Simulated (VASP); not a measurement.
## ZrSe3: pressure against volume, fitted and tested on a withheld row

System: ZrSe3, 2 Zr and 6 Se in the cell, space group P2_1/m. From the study “ZrSe3 with PBEsol: from relaxation to properties”.

Method: PBEsol; plane waves and PAW (Zr_sv, Se) (VASP 6.6.1). Settings shared by all rows: PAW datasets (Zr_sv, Se), PAW release PBE 64, 4×5×2 k-mesh, ENCUT 400 eV, ISMEAR 0, SIGMA 0.05 eV. Semilocal functionals usually underestimate gaps. Spin-orbit coupling is left out; it would split some degenerate bands. The bonds form layers, and without a dispersion term the spacing between them, and what depends on it, is unreliable. No search among competing phases was made, and a listed structure need not be the one stable at ambient conditions. All values are for a static lattice at zero temperature.

Each row is one run; the cell is scaled evenly and the fractional positions agree within 0.0002.

Computed values, one withheld:

| volume (Å³/atom) | pressure (GPa) |
| --- | --- |
| 22.021 | 6.17 |
| 22.489 | 3.90 |
| 22.958 | 1.85 |
| 23.426 | 0.00 |
| 23.895 | -1.66 |
| 24.363 | -3.15 |
| 24.832 | ? |

Q: Fit the rows given and predict the pressure at volume = 24.832 Å³/atom.

**Law.** The bulk modulus is B = −dP/d ln V, and it changes with volume, so the pressure is fitted as a parabola in u = ln(V/23.426). In symbols, P = c0 + c1 u + c2 u², with pressure in GPa.

**Fit.** Least squares on 6 rows gives c0 = -1.8840e-4, c1 = -87.7954 and c2 = 192.725.

| volume (Å³/atom) | u | computed | fit | computed − fit |
| --- | --- | --- | --- | --- |
| 22.021 | -0.06185 | 6.17 | 6.167 | 0.003 |
| 22.489 | -0.04082 | 3.90 | 3.905 | -0.005 |
| 22.958 | -0.02018 | 1.85 | 1.850 | 0.000 |
| 23.426 | 0 | 0.00 | 0.000 | 0.000 |
| 23.895 | 0.019823 | -1.66 | -1.665 | 0.005 |
| 24.363 | 0.039219 | -3.15 | -3.147 | -0.003 |

At V = 23.426, where u = 0, the slope gives B = −dP/d ln V = 87.8 GPa. The fit crosses zero pressure at u = -2.2e-6, V = 23.43 Å³/atom.

Shape and fractional positions are held, so this modulus can lie above that of a cell free to relax.

**Prediction.** At volume = 24.832 Å³/atom, u = 0.058287, so the law predicts -4.463 GPa. The computed value is -4.49 GPa, 0.027 below the prediction (0.6 % of it). The row lies beyond the fitted rows, so this is an extrapolation. The miss is 8.4 times the rms residual of the fit, 0.003.

Wall times in the study that this comes from, which may hold more runs than are used here (VASP, SCF, PBEsol, ZrSe3, 8 atoms, k-mesh 4×5×2, cutoff 400 eV): 7 runs, 25 to 29 s each, on 4 MPI ranks of AMD EPYC 7R32 (Zen 2), shared host.

[Hosts, paths, dates, database ids (printed as entryN), source tags and the programs' standing remarks are cut or masked in the printed files.]

[A measured line is paired with the nearest computed mode of its activity, which favours agreement.]

[In band tables of VASP the shares of atoms and orbitals are scaled to a sum of 1 inside the atoms' spheres.]
